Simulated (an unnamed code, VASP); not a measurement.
## Cross-check of Na8Ca4Si22B10O67 (glassy 63SiO2-14B2O3-11Na2O-11CaO (mol %)) between VASP and the unnamed code

Wanted: the spread between two codes on one cell, functional and k mesh. Of the first pair: The structure shown is the start of the unnamed-code relaxation below; VASP solves that cell, so the two are compared at the walk's first step.

Calculated with the unnamed code; plane waves, with VASP 6.6.1 beside it; PBE.

## Step 1: The starting structure

The cell holds 111 atoms: 22 Si, 10 B, 8 Na, 4 Ca and 67 O. Cell: a = 11.311 Å, b = 11.311 Å, c = 11.311 Å, α = 90.0°, β = 90.0°, γ = 90.0°. As first built, before any earlier steps moved the atoms or strained the cell (in the runner's words): 111 atoms (22 Si, 10 B, 8 Na, 4 Ca, 67 O) placed at random at 2.33 g/cm^3, melted at 3000 K for 20 ps at fixed volume with the Buckingham and Coulomb pair potential of Guillot and Sator (Geochim. Cosmochim. Acta 71, 1249 (2007)) with the boron terms of Wang et al. (J. Non-Cryst. Solids 498, 294 (2018)). Quenched from 3000 K to 300 K at 30 K/ps and fixed volume, held 10 ps at zero pressure.

## Step 2: unnamed code: relaxation, PBE

The unnamed code runs on its default PAW (the set named soft_2) files.

The two programs are compared at the cell with which this relaxation starts, whose forces are those of its first step.

input.yaml

```yaml
crystal:
  lattice:
    - [11.31115, 0.0, 0.0]
    - [0.0, 11.31115, 0.0]
    - [0.0, 0.0, 11.31115]
  atoms:
    - { symbol: Si, position: [0.31972, 0.72005, 0.1937] }
    - { symbol: Si, position: [0.93183, 0.79786, 0.22218] }
    - { symbol: Si, position: [0.99718, 0.8081, 0.9501] }
    - { symbol: Si, position: [0.06293, 0.96813, 0.65726] }
    - { symbol: Si, position: [0.40419, 0.60529, 0.77546] }
    - { symbol: Si, position: [0.52773, 0.82177, 0.3542] }
    - { symbol: Si, position: [0.56864, 0.48239, 0.21968] }
    - { symbol: Si, position: [0.83052, 0.19276, 0.5563] }
    - { symbol: Si, position: [0.81792, 0.60609, 0.545] }
    - { symbol: Si, position: [0.13921, 0.88611, 0.39891] }
    - { symbol: Si, position: [0.07121, 0.48925, 0.52331] }
    - { symbol: Si, position: [0.6042, 0.08929, 0.78847] }
    - { symbol: Si, position: [0.03206, 0.22096, 0.36608] }
    - { symbol: Si, position: [0.30237, 0.28869, 0.36903] }
    - { symbol: Si, position: [0.22713, 0.47679, 0.17474] }
    - { symbol: Si, position: [0.22984, 0.81181, 0.83768] }
    - { symbol: Si, position: [0.27224, 0.12549, 0.6682] }
    - { symbol: Si, position: [0.05596, 0.06865, 0.01476] }
    - { symbol: Si, position: [0.24129, 0.37748, 0.69445] }
    - { symbol: Si, position: [0.89136, 0.07239, 0.22036] }
    - { symbol: Si, position: [0.34552, 0.03743, 0.40999] }
    - { symbol: Si, position: [0.50038, 0.59476, 0.46604] }
    - { symbol: B, position: [0.25742, 0.95924, 0.14541] }
    - { symbol: B, position: [0.40041, 0.55688, 0.0239] }
    - { symbol: B, position: [0.38918, 0.98784, 0.85579] }
    - { symbol: B, position: [0.61417, 0.5355, 0.66914] }
    - { symbol: B, position: [0.08546, 0.29731, 0.89607] }
    - { symbol: B, position: [0.84045, 0.05483, 0.7353] }
    - { symbol: B, position: [0.25374, 0.67729, 0.491] }
    - { symbol: B, position: [0.64076, 0.35234, 0.83879] }
[... 75 atom lines left out ...]
    - { symbol: O, position: [0.36228, 0.37259, 0.45909] }
    - { symbol: O, position: [0.01554, 0.95126, 0.94413] }
    - { symbol: O, position: [0.73062, 0.28709, 0.53177] }
    - { symbol: O, position: [0.32578, 0.89496, 0.90414] }
    - { symbol: O, position: [0.32369, 0.06985, 0.79328] }
    - { symbol: O, position: [0.04008, 0.82826, 0.31586] }
kpoints:
  mp_grid: { grid: [1, 1, 1] }
hamiltonian:
  xc: pbe
scf:
  occupations: { method: gaussian, width: 0.025 }
output:
  forces: true
relax:
  f_tol: 0.05
  max_steps: 150
  cell: {}
```

Run with:

```
> dft run input.yaml --threads 4 --pin off --max-ram 8192MiB --backend cpu --events-out ev --progress --plain --runs-dir out
```

Numbers of over 12 decimals in the logs are rounded to 6 here.

The log of the run:

```text
Engine: dft, x86_64-unknown-linux-gnu
Pseudopotentials: kind: paw
Pseudopotential: Si, paw, valence charge 4, recommended cutoff 420 eV (normal), Si.paw
Pseudopotential: B, paw, valence charge 3, recommended cutoff 420 eV (normal), B.paw
Pseudopotential: Na, paw, valence charge 9, recommended cutoff 420 eV (normal), Na.paw
Pseudopotential: Ca, paw, valence charge 10, recommended cutoff 420 eV (normal), Ca.paw
Pseudopotential: O, paw, valence charge 6, recommended cutoff 420 eV (normal), O.paw
Functional definition: PBE
  parameter kappa = 0.804
  parameter beta = 0.066725
  exchange = pbe_x(kappa = kappa, mu = beta*pi^2/3)
  correlation = pbe_c(beta = beta)
Crystal: 111 atoms, lattice volume = 1447.172 Å³
Basis set: ecut = 420 eV, 28353 PW (Γ), exchange–correlation on 160×160×160 points (8 copies of the dense FFT grid, shifted against one another)
Bands: 427, of which v1, the nominal top of the filled ones, is band 316 counted from 1 (315 counted from 0)
Symmetry: 1 space group operations
Space group: P1 (ITA 1), of the structure as read, at distance tolerance 1.1e-4 Å
k-points: 1
Non-local potential: Si, projectors of the file, l = 0: 2, l = 1: 2, l = 2: 2
Non-local potential: B, projectors of the file, l = 0: 2, l = 1: 2, l = 2: 1
Non-local potential: Na, projectors of the file, l = 0: 3, l = 1: 2, l = 2: 1
Non-local potential: Ca, projectors of the file, l = 0: 3, l = 1: 2, l = 2: 2
Non-local potential: O, projectors of the file, l = 0: 2, l = 1: 2, l = 2: 1
PAW form: soft (Blöchl's): semilocal exchange-correlation on the pseudo side does not see the compensation charge
PAW one-centre angular grid: Si, 110 points (default); XC on 64 Gauss nodes
PAW one-centre angular grid: B, 110 points (default); XC on 64 Gauss nodes
PAW one-centre angular grid: Na, 110 points (default); XC on 64 Gauss nodes
PAW one-centre angular grid: Ca, 110 points (default); XC on 64 Gauss nodes
PAW one-centre angular grid: O, 110 points (default); XC on 64 Gauss nodes
Initial density: superposition of atomic densities (neutral atoms: chi_scale 0, normalization atom), corrected by the library's trained network
Initial wavefunctions: pseudopotential atomic-orbital guess
Functional: x = pbe(κ = 0.804, μ = 0.219515), c = pbe(β = 0.066725)
SCF iter   1: F=—  HF=-72833.449940 eV  |F-HF|=—  |Δ(HF+E_count)|=         —  Δρ=2.33e-3  dr2=1.04e-1  ethr=1.77e-3  ⟨swp⟩=7.0  Hψ=2068  notcnv=0  defer=86
preconditioner: auto → Resta (q_TF=auto, 2.376 Å⁻¹)  ε∞=3.0  [insulator: Δε(μ)=3.031 eV  Ē_g=17.049 eV  σ=0.025 eV  W_gap=1.00  n_scr=340 (ndim 8)  ℏωp=24.1 eV  f_vac=0.160  D(μ)=0.00/eV (n_scr^D=0)  ε∞_Penn≈3.0]
SCF iter   2: F=—  HF=-72833.447996 eV  |F-HF|=—  |Δ(HF+E_count)|=   1.94e-3  Δρ=1.26e-3  dr2=2.58e-2  ethr=1.64e-5  ⟨swp⟩=2.0  Hψ=697  notcnv=0  defer=104
SCF iter   3: F=—  HF=-72833.451137 eV  |F-HF|=—  |Δ(HF+E_count)|=   3.14e-3  Δρ=6.04e-4  dr2=7.23e-3  ethr=4.09e-6  ⟨swp⟩=2.0  Hψ=540  notcnv=0  defer=104
SCF iter   4: F=—  HF=-72833.450926 eV  |F-HF|=—  |Δ(HF+E_count)|=   2.12e-4  Δρ=1.88e-4  dr2=7.73e-4  ethr=1.14e-6  ⟨swp⟩=2.0  Hψ=541  notcnv=0  defer=104
SCF iter   5: F=—  HF=-72833.451027 eV  |F-HF|=—  |Δ(HF+E_count)|=   1.02e-4  Δρ=1.32e-4  dr2=2.49e-4  ethr=1.22e-7  ⟨swp⟩=2.0  Hψ=624  notcnv=0  defer=104
SCF iter   6: F=—  HF=-72833.451072 eV  |F-HF|=—  |Δ(HF+E_count)|=   4.45e-5  Δρ=4.16e-5  dr2=3.23e-5  ethr=3.95e-8  ⟨swp⟩=2.0  Hψ=553  notcnv=0  defer=104
SCF iter   7: F=—  HF=-72833.448765 eV  |F-HF|=—  |Δ(HF+E_count)|=   2.31e-3  Δρ=1.57e-5  dr2=4.89e-6  ethr=5.11e-9  ⟨swp⟩=2.0  Hψ=742  notcnv=0  defer=104
SCF iter   8: F=—  HF=-72833.448769 eV  |F-HF|=—  |Δ(HF+E_count)|=   3.57e-6  Δρ=1.18e-5  dr2=1.84e-6  ethr=7.74e-10  ⟨swp⟩=2.0  Hψ=624  notcnv=0  defer=104
SCF iter   9: F=—  HF=-72833.448769 eV  |F-HF|=—  |Δ(HF+E_count)|=   1.75e-8  Δρ=3.03e-6  dr2=1.63e-7  ethr=2.90e-10  ⟨swp⟩=2.0  Hψ=553  notcnv=0  defer=104
SCF iter  10: F=-72833.448769 eV  HF=-72833.448769 eV  |F-HF|=1.98e-8  |Δ(HF+E_count)|=   1.32e-7  Δρ=2.08e-6  dr2=5.58e-8  ethr=1.58e-11  ⟨swp⟩=4.0  Hψ=1269  notcnv=0
SCF 1 converged in 10 iterations: F = -72833.448769 eV  dr2 = 5.58e-8
  greatest PAW one-centre occupation: 0.999 electrons in one spin orbital (limit 2), on the Na atom at site 38 (counted from 0), in its partial waves of l = 0
relax step   1: F+E_penalty+E_count = -72833.44876894 eV  Δ(F+E_penalty+E_count) = +0.000e0 eV  max|allowed force component| = 3.675e0 eV/Å  Δτ_max = 0.0000 Å  P = +0.087 GPa  Ω = 1447.172 Å³  (10 SCF iters, dr2 threshold 1.00e-7 eV, accepted)
Crystal: 111 atoms, lattice volume = 1441.790 Å³
Basis set: ecut = 420 eV, 28181 PW (Γ), exchange–correlation on 160×160×160 points (8 copies of the dense FFT grid, shifted against one another)
Initial density: handed on by an earlier stage of this run
Initial wavefunctions: those handed on with the density
[...]
- { symbol: Si, position: [0.404207, 0.579998, 0.792122] }
    - { symbol: Si, position: [0.518089, 0.841973, 0.358599] }
    - { symbol: Si, position: [0.558888, 0.492702, 0.235756] }
    - { symbol: Si, position: [0.817673, 0.176827, 0.544850] }
    - { symbol: Si, position: [0.805090, 0.604663, 0.539652] }
    - { symbol: Si, position: [0.131847, 0.879176, 0.421491] }
    - { symbol: Si, position: [0.054325, 0.508050, 0.514587] }
    - { symbol: Si, position: [0.625070, 0.099023, 0.789475] }
    - { symbol: Si, position: [0.010813, 0.224370, 0.358526] }
    - { symbol: Si, position: [0.285461, 0.297738, 0.366564] }
    - { symbol: Si, position: [0.215146, 0.508363, 0.184874] }
    - { symbol: Si, position: [0.248156, 0.800691, 0.835062] }
    - { symbol: Si, position: [0.279254, 0.121983, 0.656274] }
    - { symbol: Si, position: [0.085776, 0.075474, 0.0044917] }
    - { symbol: Si, position: [0.224408, 0.380924, 0.700051] }
    - { symbol: Si, position: [0.893908, 0.074544, 0.185781] }
    - { symbol: Si, position: [0.331216, 0.051589, 0.404797] }
    - { symbol: Si, position: [0.471043, 0.596157, 0.463915] }
    - { symbol: B, position: [0.307150, 0.989084, 0.114078] }
    - { symbol: B, position: [0.387636, 0.558634, 0.039107] }
    - { symbol: B, position: [0.415383, 0.983351, 0.836401] }
    - { symbol: B, position: [0.604251, 0.524256, 0.674441] }
    - { symbol: B, position: [0.071487, 0.296317, 0.882863] }
    - { symbol: B, position: [0.854498, 0.054529, 0.729482] }
    - { symbol: B, position: [0.234770, 0.673156, 0.492327] }
    - { symbol: B, position: [0.654503, 0.347039, 0.838399] }
    - { symbol: B, position: [-0.013382, 0.459838, 0.266328] }
    - { symbol: B, position: [0.788843, 0.597391, 0.277445] }
    - { symbol: Na, position: [0.863503, 0.409459, 0.745658] }
    - { symbol: Na, position: [0.366481, 0.243460, 0.122116] }
    - { symbol: Na, position: [0.523269, 0.882114, 0.046212] }
    - { symbol: Na, position: [0.632465, 0.560660, 0.992172] }
    - { symbol: Na, position: [0.597625, -0.016989, 0.542804] }
    - { symbol: Na, position: [0.590838, 0.096888, 0.239621] }
    - { symbol: Na, position: [0.069985, 0.541185, 0.953561] }
    - { symbol: Na, position: [0.824155, 0.774525, 0.740348] }
    - { symbol: Ca, position: [0.831484, 0.887129, 0.418277] }
    - { symbol: Ca, position: [0.772468, 0.363487, 0.360461] }
    - { symbol: Ca, position: [0.841185, 0.313501, 0.058177] }
    - { symbol: Ca, position: [0.522399, 0.299241, 0.576224] }
    - { symbol: O, position: [0.774270, 0.150625, 0.170228] }
    - { symbol: O, position: [0.327901, 0.479901, 0.722087] }
    - { symbol: O, position: [0.673413, 0.587185, 0.211993] }
    - { symbol: O, position: [0.103444, 0.177144, 0.902121] }
    - { symbol: O, position: [0.213102, 0.069822, 0.079486] }
    - { symbol: O, position: [0.243878, 0.791372, 0.456905] }
    - { symbol: O, position: [0.319513, 0.698670, 0.775231] }
    - { symbol: O, position: [0.052325, 0.911341, 0.530353] }
    - { symbol: O, position: [0.299025, 0.260367, 0.681784] }
    - { symbol: O, position: [0.842453, 0.716257, 0.265307] }
    - { symbol: O, position: [0.963203, 0.324131, 0.259760] }
    - { symbol: O, position: [0.160293, 0.866661, 0.735375] }
    - { symbol: O, position: [0.718313, 0.407098, 0.917937] }
    - { symbol: O, position: [0.425667, 0.539063, 0.925038] }
    - { symbol: O, position: [0.438559, 0.957320, 0.398852] }
    - { symbol: O, position: [0.069187, 0.497325, 0.177786] }
    - { symbol: O, position: [0.161388, 0.749949, 0.934202] }
    - { symbol: O, position: [0.926382, 0.519466, 0.575608] }
    - { symbol: O, position: [0.329145, 0.599754, 0.493921] }
    - { symbol: O, position: [0.455765, 0.786119, 0.245116] }
    - { symbol: O, position: [0.568959, 0.118994, 0.664079] }
    - { symbol: O, position: [0.755726, 0.022956, 0.791838] }
    - { symbol: O, position: [0.144351, 0.367681, 0.812512] }
    - { symbol: O, position: [-0.027363, 0.094671, 0.307266] }
[...]
- { symbol: O, position: [0.392429, 0.689241, 0.057283] }
    - { symbol: O, position: [0.644992, 0.904299, 0.341336] }
    - { symbol: O, position: [0.361649, 0.348071, 0.468424] }
    - { symbol: O, position: [0.043147, 0.948816, 0.953956] }
    - { symbol: O, position: [0.713990, 0.273804, 0.520497] }
    - { symbol: O, position: [0.356936, 0.888046, 0.888920] }
    - { symbol: O, position: [0.350939, 0.052875, 0.760702] }
    - { symbol: O, position: [0.033303, 0.828335, 0.329290] }
```

Wall time 5.7 min (4 threads of Intel Xeon Platinum 8488C (Sapphire Rapids), shared host); peak memory 2.2 GiB.

## Step 3: VASP: single point, PBE, start cell, pair 1

The same cell, functional, mesh and smearing now go to VASP, with its own data sets.

Lines of VASP's logs that name or quote its potential files are left out.

INCAR

```
SYSTEM = Na8Ca4Si22B10O67
PREC = Accurate
ENCUT = 520
EDIFF = 1E-06
NELM = 120
ISMEAR = 0
SIGMA = 0.025
LREAL = Auto
ALGO = Normal
GGA = PE
NBANDS = 400
LORBIT = 11
LWAVE = .FALSE.
LCHARG = .FALSE.
ISIF = 2
LASPH = .TRUE.
GGA_COMPAT = .FALSE.
EFERMI = MIDGAP
NCORE = 4
```

POSCAR

```
Na8Ca4Si22B10O67
1.0
   11.3111500000      0.0000000000      0.0000000000
    0.0000000000     11.3111500000      0.0000000000
    0.0000000000      0.0000000000     11.3111500000
Si B Na Ca O
22 10 8 4 67
Direct
    0.3197199224      0.7200505696      0.1937026739
    0.9318327491      0.7978587500      0.2221790004
    0.9971841944      0.8080964358      0.9500979122
    0.0629290567      0.9681332137      0.6572629662
    0.4041940917      0.6052877028      0.7754560765
    0.5277270658      0.8217732061      0.3541991752
    0.5686424457      0.4823912688      0.2196770443
    0.8305167910      0.1927567047      0.5563006414
    0.8179186024      0.6060922187      0.5450020555
    0.1392077729      0.8861079554      0.3989072729
    0.0712129182      0.4892517560      0.5233066487
    0.6042002803      0.0892924238      0.7884697842
    0.0320568642      0.2209589653      0.3660812561
    0.3023742060      0.2886885949      0.3690340947
    0.2271298674      0.4767861800      0.1747390849
    0.2298440035      0.8118095861      0.8376778665
    0.2722358027      0.1254867984      0.6681990779
    0.0559624795      0.0686490764      0.0147641929
    0.2412928836      0.3774770912      0.6944475142
    0.8913594108      0.0723887492      0.2203577886
    0.3455174761      0.0374320913      0.4099936788
    0.5003823661      0.5947582695      0.4660357258
    0.2574185649      0.9592393346      0.1454140384
    0.4004102147      0.5568841364      0.0238967744
    0.3891823555      0.9878394328      0.8557927355
    0.6141727411      0.5354981589      0.6691362063
    0.0854643427      0.2973084081      0.8960715754
    0.8404538884      0.0548308527      0.7353010083
    0.2537407779      0.6772874553      0.4910022412
    0.6407571290      0.3523426000      0.8387918116
[... 75 atom lines left out ...]
    0.3622796975      0.3725881100      0.4590868303
    0.0155421862      0.9512560615      0.9441303493
    0.7306242071      0.2870884039      0.5317673269
    0.3257758937      0.8949576303      0.9041432569
    0.3236894569      0.0698514298      0.7932791980
    0.0400843416      0.8282623783      0.3158564779
```

KPOINTS

```
Automatic mesh
0
Gamma
1 1 1
0 0 0
```

PAW data sets: Si, B, Na_pv, Ca_sv and O (PBE family, release 64).

Run with:

```
> mpirun -np 16 vasp_gam
```

The log of the run:

```text
[banner, memory and clock lines left out]
running   16 mpi-ranks, on    1 nodes
[...]
LDA part: xc-table for (Slater+PW92), standard interpolation
 POSCAR, INCAR and KPOINTS ok, starting setup
[...]
entering main loop
       N       E                     dE             d eps       ncg     rms          rms(c)
DAV:   1     0.757540319138E+04    0.75754E+04   -0.34465E+05   800   0.164E+03
DAV:   2     0.102161478982E+03   -0.74732E+04   -0.69909E+04   928   0.447E+02
DAV:   3    -0.866217604825E+03   -0.96838E+03   -0.94840E+03   896   0.181E+02
DAV:   4    -0.919025304449E+03   -0.52808E+02   -0.52281E+02  1040   0.450E+01
[...]
DAV:  18    -0.813249037285E+03    0.20226E-05   -0.28895E-05   936   0.115E-02    0.142E-02
DAV:  19    -0.813249036542E+03    0.74314E-06   -0.12944E-05   920   0.898E-03    0.555E-03
DAV:  20    -0.813249036689E+03   -0.14660E-06   -0.33855E-06   824   0.508E-03
   1 F= -.81324904E+03 E0= -.81324904E+03  d E =0.000000E+00
```

Parts of OUTCAR (step 3):

```text
  Total      -10.9077523     -4.1064797     21.9343324     -9.2875236      1.1149426     -7.3172157
  in kB      -12.0760684     -4.5463198     24.2836921    -10.2822990      1.2343627     -8.1009538
  external PRESSURE =       2.5537680 kB  Pullay stress =       0.0000000 kB

  FREE ENERGIE OF THE ION-ELECTRON SYSTEM (eV)
  ---------------------------------------------------
  free  energy   TOTEN  =      -813.2490366887 eV

  energy  without entropy=     -813.2490366887  energy(sigma->0) =     -813.24903669

[... 2 further parts left out ...]
[key lines of the parts left out:]
E-fermi :   3.3992
```

The run ends at a pressure of 0.26 GPa, with forces up to 4.4 eV/Å.

[end of part 1 of 2]

[Lines on the potential files, build, host, timing and source positions are cut from VASP's logs without a mark.]

[Logs are printed without paths, hosts, clocks, repeated set-up lines and the standing remarks that a program may print on its own settings, such as how far it seeks lower states.]

[Hosts, paths, dates, database ids (printed as entryN), source tags and the programs' standing remarks are cut or masked in the printed files.]

[VASP runs that did not converge can be left out without a line of their own.]
